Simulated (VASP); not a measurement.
## Zone-centre spectra of SnS2 (Berndtite-2T)

Aim: the Raman spectrum of SnS2 (Berndtite-2T) from finite differences. The cell is of the CdI2 type, one of the forms listed for this formula. The start is a cell from a database of measured crystal structures.

Program: VASP 6.6.1. Level of theory: LDA; plane waves and PAW (Sn_d, S), in the first sound run; inputs show where later runs differ. Results are calculated unless marked as measured.

**Measured values to reproduce.**

For SnS2, trigonal, CdI2-type (bulk crystal, 300 K), “Relating chemical bonding to physical properties: The origin of unexpected isotropic properties in layered materials” (2018, arxiv:1807.00599) quotes earlier work: lattice constant a (a axis) 3.6456 ± 0.0004 Å [literature value quoted from an earlier structure determination]; lattice constant c (c axis) 5.8934 ± 0.0011 Å [literature value quoted from an earlier structure determination].

For SnS2, 2H-SnS2 (trigonal, CdI2 type) (bulk 2H-SnS2 from literature), “Low-Frequency Raman Spectroscopy of Few-Layer 2H-SnS2” (2018, arxiv:1807.02214) quotes earlier work: Raman mode (Eg, bulk) 205.5 cm⁻¹ [literature value quoted in the introduction]; Raman mode (A1g, bulk) 315 cm⁻¹ [literature value quoted in the introduction].

Report form: the programs' logs are mostly left out.

The database entry behind the starting cell differs from later determinations by our own check (c about 0.5 % short), so it need not match the best structure at ambient conditions.

## 1. The structure

The structure is trigonal, space group P-3m1 (No. 164). The conventional cell has a = 3.639 Å, b = 3.639 Å, c = 5.868 Å, α = 90.00°, β = 90.00°, γ = 120.00°. Nearest to Sn lie 6 S at 2.56 Å. Nearest to S lie 3 Sn at 2.56 Å. Farther neighbours and most contacts between anions are not listed.

Structure file:

```cif
data_structure
_symmetry_space_group_name_H-M 'P-3m1'
_symmetry_Int_Tables_number 164
_cell_length_a 3.6390
_cell_length_b 3.6390
_cell_length_c 5.8680
_cell_angle_alpha 90.000
_cell_angle_beta 90.000
_cell_angle_gamma 120.000
_cell_volume 67.30
loop_
_atom_site_label
_atom_site_type_symbol
_atom_site_symmetry_multiplicity
_atom_site_Wyckoff_symbol
_atom_site_fract_x
_atom_site_fract_y
_atom_site_fract_z
_atom_site_occupancy
Sn1 Sn 1 a 0.00000 0.00000 0.00000 1
S1 S 2 d 0.66667 0.33333 0.75000 1
```

## 2. Relaxation

Residual forces or stress would enter what follows, so a relaxation comes first. The thresholds are tight because second derivatives come next.

The input, INCAR:

```
SYSTEM = SnS2
PREC = Accurate
ENCUT = 400
EDIFF = 1E-08
NELM = 100
ISMEAR = 0
SIGMA = 0.01
LREAL = .FALSE.
ALGO = Normal
GGA = CA
NBANDS = 19
LWAVE = .FALSE.
LCHARG = .FALSE.
KPAR = 2
IBRION = 2
NSW = 60
ISIF = 3
EDIFFG = -0.001
```

The input, POSCAR:

```
SnS2
1.0
    3.6390000000      0.0000000000      0.0000000000
   -1.8195000000      3.1514664444      0.0000000000
    0.0000000000      0.0000000000      5.8680000000
Sn S
1 2
Direct
    0.0000000000      0.0000000000      0.0000000000
    0.6666666667      0.3333333333      0.7500000000
    0.3333333333      0.6666666667      0.2500000000
```

The input, KPOINTS:

```
Automatic mesh
0
Gamma
8 8 5
0 0 0
```

PAW data sets: Sn_d and S (PBE family, release 64).

On the command line:

```
> mpirun -np 2 vasp_std
```

Wall time 72 s (2 MPI ranks of Intel Xeon Platinum 8488C (Sapphire Rapids), shared host); peak memory 0.31 GiB; 2.1 min of CPU time.

The PAW data sets were made with PBE, though LDA sets exist; this is a small mismatch. The run keeps the 12 symmetry operations of its start, so it cannot find a distortion of lower symmetry.

Relaxation path:

```
step  energy less that of the first step (eV)  largest force (eV/Å)  pressure (GPa)  volume (Å³)
   1                                   0.0000                0.0297           -0.49        67.30
   2                                  -0.0006                0.1134            0.29        66.64
   3                                  -0.0008                0.0896            0.06        66.82
   4                                  -0.0015                0.0686            0.05        66.65
   5                                  -0.0028                0.0053            0.03        66.16
   6                                  -0.0030                0.0261            0.02        65.92
   7                                  -0.0036                0.0232            0.01        65.80
   8                                  -0.0047                0.0142            0.01        65.44
   9                                  -0.0040                0.0032            0.06        64.71
  10                                  -0.0049                0.0059            0.03        65.19
  11                                  -0.0049                0.0057            0.04        65.18
  12                                  -0.0049                0.0072           -0.01        65.24
  13                                  -0.0049                0.0076           -0.03        65.25
  14                                  -0.0050                0.0009            0.00        65.26
  15                                  -0.0050                0.0002            0.00        65.26
  16                                  -0.0050                0.0005           -0.01        65.26
  17                                  -0.0050                0.0000            0.01        65.25
  18                                  -0.0050                0.0001            0.00        65.26
```

```
conventional cell, symmetrised  before  after  change
                         a (Å)   3.639  3.636  -0.1 %
                         b (Å)   3.639  3.636  -0.1 %
                         c (Å)   5.868  5.701  -2.8 %
              volume (Å³/atom)   22.43  21.75  -3.0 %
```

The atoms that moved most (Å, as changes of fractional coordinates times the final cell):

```
atom     dx     dy      dz  length
  S3  0.000  0.000   0.043   0.043
  S2  0.000  0.000  -0.043   0.043
```

The relaxed structure:

```cif
data_structure
_symmetry_space_group_name_H-M 'P 1'
_symmetry_Int_Tables_number 1
_cell_length_a 3.6355
_cell_length_b 3.6355
_cell_length_c 5.7010
_cell_angle_alpha 90.000
_cell_angle_beta 90.000
_cell_angle_gamma 120.000
_cell_volume 65.26
loop_
_atom_site_label
_atom_site_type_symbol
_atom_site_fract_x
_atom_site_fract_y
_atom_site_fract_z
_atom_site_occupancy
Sn1 Sn 0.00000 0.00000 0.00000 1
S2 S 0.66667 0.33333 0.74246 1
S3 S 0.33333 0.66667 0.25754 1
```

This step gave:

- free energy (TOTEN): -15.14 eV
- Fermi energy: 5.189 eV
- pressure: 0.002229 GPa

At LDA, with these data sets, the largest force is down to 1.3e-4 eV/Å, and the volume now lies -3.0 % from that of the session's start.

## 3. Relaxation

The volume changed, so the plane-wave basis no longer fits the cell; a second relaxation starts from a basis rebuilt for the new cell, with the mesh that the input shows.

INCAR is that of step 2.

The input, POSCAR:

```
SnS2
1.0
    3.6355420478      0.0000000000      0.0000000000
   -1.8177710239      3.1484717700      0.0000000000
    0.0000000000      0.0000000000      5.7009878329
Sn S
1 2
Direct
    0.0000000000      0.0000000000      0.0000000000
    0.6666666667      0.3333333333      0.7424622842
    0.3333333333      0.6666666667      0.2575377158
```

KPOINTS is that of step 2.

On the command line:

```
> mpirun -np 2 vasp_std
```

The job ended after 8.2 s (2 MPI ranks; peak memory 0.29 GiB).

Little changed from the start: no atom moved by 0.005 Å and no cell edge by 0.1 %.

Numbers from this step:

```yaml
pressure: -0.003657 GPa
```

The forces stay under 1e-4 eV/Å, and the volume now lies -3.0 % from that of the session's start.

## 4. Modes at the zone centre

IBRION = 8 with LEPSILON gives the zone-centre modes, the Born charges and the dielectric tensor by perturbation theory.

Changes to INCAR since step 3:

```diff
@@ -14,5 +14,4 @@
 KPAR = 2
-IBRION = 2
-NSW = 60
-ISIF = 3
-EDIFFG = -0.001
+LEPSILON = .TRUE.
+IBRION = 8
+NSW = 1
```

POSCAR is that of step 3.

The input, KPOINTS:

```
Automatic mesh
0
Gamma
14 14 8
0 0 0
```

On the command line:

```
> mpirun -np 2 vasp_std
```

It took 14 min on 2 MPI ranks; peak memory 2.6 GiB; 25 min of CPU time.

The gap is read on the k-mesh alone, so it is an upper bound where the band edges lie off the mesh. Energies printed during the response cycles are not total energies of the cell.

Numbers from this step:

* pressure of the cell: -0.005678 GPa
* largest force of the cell: 0.001735 eV/Å
* Fermi energy: 5.251 eV
* gap on the k-mesh: 1.082 eV
* least direct gap on the k-mesh: 1.602 eV

Electronic dielectric tensor with local fields:

```
9.29 0.00 0.00
0.00 9.29 0.00
0.00 0.00 7.81
```

Ionic part of the static dielectric tensor:

```
10.45  0.00  0.00
 0.00 10.45  0.00
 0.00  0.00  0.72
```

Born effective charge (e), principal values of the symmetric part by kind of site:

```
atom  atoms with these values    low  middle   high   mean
 Sn1                        1   2.12    4.92   4.92   3.99
  S2                        2  -2.46   -2.46  -1.06  -1.99
```

In full for S2:

```
-2.46  0.00  0.00
 0.00 -2.46  0.00
 0.00  0.00 -1.06
```

Infrared lines, with heights relative to the strongest:

```
position (cm⁻¹)  lines merged  squared mode dipole, relative
            205             2                            100
            213             2                            0.0
            308             1                            0.0
            337             1                            9.3
```

Transverse limit, no LO-TO splitting. The modes at Γ (shares of kinetic energy by element, %):

```
mode  frequency (cm⁻¹)  symmetry      IR  Sn %  S %
   1              -0.6  acoustic  4.6e-6    65   35
   2              -0.6  acoustic  4.6e-6    65   35
   3               0.0  acoustic  3.8e-9    65   35
   4             205.3        Eu    0.58    35   65
   5             205.3        Eu    0.58    35   65
   6             212.6        Eg       0     0  100
   7             212.6        Eg       0     0  100
   8             307.7       A1g       0     0  100
   9             336.6       A2u    0.11    35   65
```

Displacements in mode 5 (205.3 cm⁻¹), the largest set to 1:
```
Sn1  0.00 -0.54  0.00
S2   0.00  1.00  0.00
S3   0.00  1.00  0.00
```

Displacements in mode 7 (212.6 cm⁻¹), the largest set to 1:
```
Sn1  0.00  0.00  0.00
S2   0.00 -1.00  0.00
S3   0.00  1.00  0.00
```

The mean electronic (clamped-ion) dielectric constant is 8.80. The three acoustic modes come out within 0.59 cm⁻¹ of zero.

## 5. Dielectric tensor along a mode, mode (cm-1) 307.73, amplitude 0.05

This step: LDA, displaced atoms; plane waves and PAW (Sn_d, S) (VASP 6.6.1).

The atoms are moved both ways along each mode that the steps below name, by 0.05 amu^½ Å of its normal coordinate; the derivative of the dielectric tensor, times V/4π, is the Raman tensor. Where modes are degenerate one is taken, since partners share the powder averages.

Changes to INCAR since step 4:

```diff
@@ -15,3 +15 @@
 LEPSILON = .TRUE.
-IBRION = 8
-NSW = 1
```

The input, POSCAR:

```
SnS2
1.0
    3.6355420478      0.0000000000      0.0000000000
   -1.8177710239      3.1484717700      0.0000000000
    0.0000000000      0.0000000000      5.7009878329
Sn S
1 2
Direct
    0.0000000000      0.0000000000      0.0000000000
    0.6666666667      0.3333333333      0.7435575594
    0.3333333333      0.6666666667      0.2564424406
```

KPOINTS is that of step 4.

On the command line:

```
> mpirun -np 2 vasp_std
```

Elapsed: 8.1 min, on 2 MPI ranks; peak memory 1.6 GiB.

This step gave:

```yaml
fermi_energy: 5.267 eV
pressure: 0.2845 GPa
gap_on_the_k_mesh: 1.099 eV
least_direct_gap_on_the_k_mesh: 1.611 eV
```

Electronic dielectric tensor with local fields:

```
9.21 0.00 0.00
0.00 9.21 0.00
0.00 0.00 7.67
```

Born effective charge (e), principal values of the symmetric part by kind of site:

```
atom  atoms with these values    low  middle   high   mean
 Sn1                        1   2.10    4.92   4.92   3.98
  S2                        2  -2.46   -2.46  -1.05  -1.99
```

In full for Sn1:

```
4.92 0.00 0.00
0.00 4.92 0.00
0.00 0.00 2.10
```

The principal values of the electronic dielectric tensor with local fields are 7.67, 9.21 and 9.21. Mean Born effective charge: Sn1 3.98, S2 -1.99 e.

## 6. Dielectric tensor along a mode, mode (cm-1) 307.73, amplitude -0.05

The same response, for the next move.

INCAR is that of step 5.

The input, POSCAR:

```
SnS2
1.0
    3.6355420478      0.0000000000      0.0000000000
   -1.8177710239      3.1484717700      0.0000000000
    0.0000000000      0.0000000000      5.7009878329
Sn S
1 2
Direct
    0.0000000000      0.0000000000      0.0000000000
    0.6666666667      0.3333333333      0.7413670090
    0.3333333333      0.6666666667      0.2586329910
```

KPOINTS is that of step 5.

On the command line:

```
> mpirun -np 2 vasp_std
```

The job ended after 8 min (2 MPI ranks; peak memory 1.6 GiB).

Electronic dielectric tensor with local fields:

```
9.37 0.00 0.00
0.00 9.37 0.00
0.00 0.00 7.96
```

Between the two moves along the mode at 308 cm⁻¹ the tensors differ most in zz: forward less backward gives -0.2830.

## 7. Dielectric tensor along a mode, mode (cm-1) 212.57, amplitude 0.05

INCAR is that of step 6.

The input, POSCAR:

```
SnS2
1.0
    3.6355420478      0.0000000000      0.0000000000
   -1.8177710239      3.1484717700      0.0000000000
    0.0000000000      0.0000000000      5.7009878329
Sn S
1 2
Direct
    0.0000000000      0.0000000000      0.0000000000
    0.6656750506      0.3313501010      0.7424622842
    0.3343249494      0.6686498990      0.2575377158
```

KPOINTS is that of step 6.

On the command line:

```
> mpirun -np 2 vasp_std
```

Elapsed: 15 min, on 2 MPI ranks; peak memory 2.1 GiB.

## 8. Dielectric tensor along a mode, mode (cm-1) 212.57, amplitude -0.05

INCAR is that of step 7.

The input, POSCAR:

```
SnS2
1.0
    3.6355420478      0.0000000000      0.0000000000
   -1.8177710239      3.1484717700      0.0000000000
    0.0000000000      0.0000000000      5.7009878329
Sn S
1 2
Direct
    0.0000000000      0.0000000000      0.0000000000
    0.6676582828      0.3353165656      0.7424622842
    0.3323417172      0.6646834344      0.2575377158
```

KPOINTS is that of step 7.

On the command line:

```
> mpirun -np 2 vasp_std
```

Run time: 15 min. Hardware: 2 MPI ranks; peak memory 2.1 GiB; 27 min of CPU time.

Between the two moves along the mode at 213 cm⁻¹ the tensors differ most in zy: forward less backward gives +0.0190.

## 9. Summary

This step: Raman activities from finite differences of the dielectric tensor, LDA; plane waves and PAW (VASP 6.6.1).

Derived from the runs above.

Lines of the Raman spectrum (strongest = 100):

```
position (cm⁻¹)  lines merged  powder activity 45 a^2 + 7 b^2, relative
            205             2                                       0.0
            213             2                                       1.0
            308             1                                       100
            337             1                                       0.0
```

Off resonance, transverse modes; infrared-active modes of a centrosymmetric cell are Raman-silent by symmetry and weren't displaced. Raman, by row:

```
frequency (cm⁻¹)  mean derivative a (Å²/amu^0.5)  anisotropy b² (Å^4/amu)  activity (Å^4/amu)  infrared strength (e²/amu)
           336.6                               0                        0                   0                      0.1079
           307.7                           -10.4                    41.58                5157                           0
           212.6                         1.90e-4                    3.526               24.68                           0
           212.6                         1.90e-4                    3.526               24.68                           0
           205.3                               0                        0                   0                       0.582
           205.3                               0                        0                   0                       0.582
```

## 10. Results

| Item | Value |
| --- | --- |
| Raman lines above 2 % of the strongest | 307.7 cm⁻¹ |

What this shows: With degenerate and close partners summed, the strongest Raman line lies at 307.7 cm⁻¹. Summed alike, the strongest infrared line lies at 205.3 cm⁻¹. No mode is both Raman and infrared active. Activities are off resonance and without the thermal factor, and their mesh wasn't tested for convergence. Not tabulated here, as repeats of values shown or as unfit to read for their mesh, reference level or band range: gaps (relaxation).

Calculation against experiment:

| quantity | measured | LDA |
| --- | --- | --- |
| lattice constant a (Å) | 3.6456 | 3.636 (-0.3 %) |
| lattice constant c (Å) | 5.8934 | 5.701 (-3.3 %) |
| Raman mode, Eg, bulk (cm⁻¹) | 205.5 | 213 (+3.4 %) |
| Raman mode, A1g, bulk (cm⁻¹) | 315 | 308 (-2.3 %) |

Measured values from arxiv:1807.00599 (2018) and arxiv:1807.02214 (2018).

Verdict: The lattice constant a is off by -0.3 %: good agreement. The lattice constant c is off by -3.3 %: a clear miss. The Raman mode is off by +3.4 %: fair agreement. The Raman mode is off by -2.3 %: good agreement. The grades are ours: good and fair within 0.7 and 1.5 % for the lattice constant a, 0.8 and 2 % for the lattice constant c and 3 and 7 % for the Raman mode. For lattice constants and Raman mode the calculation has a static lattice, without zero-point motion or thermal expansion (measured at up to 300 K).

[Lines on the potential files, build, host, timing and source positions are cut from VASP's logs without a mark.]

[Logs are printed without paths, hosts, clocks, repeated set-up lines and the standing remarks that a program may print on its own settings, such as how far it seeks lower states.]

[Hosts, paths, dates, database ids (printed as entryN), source tags and the programs' standing remarks are cut or masked in the printed files.]
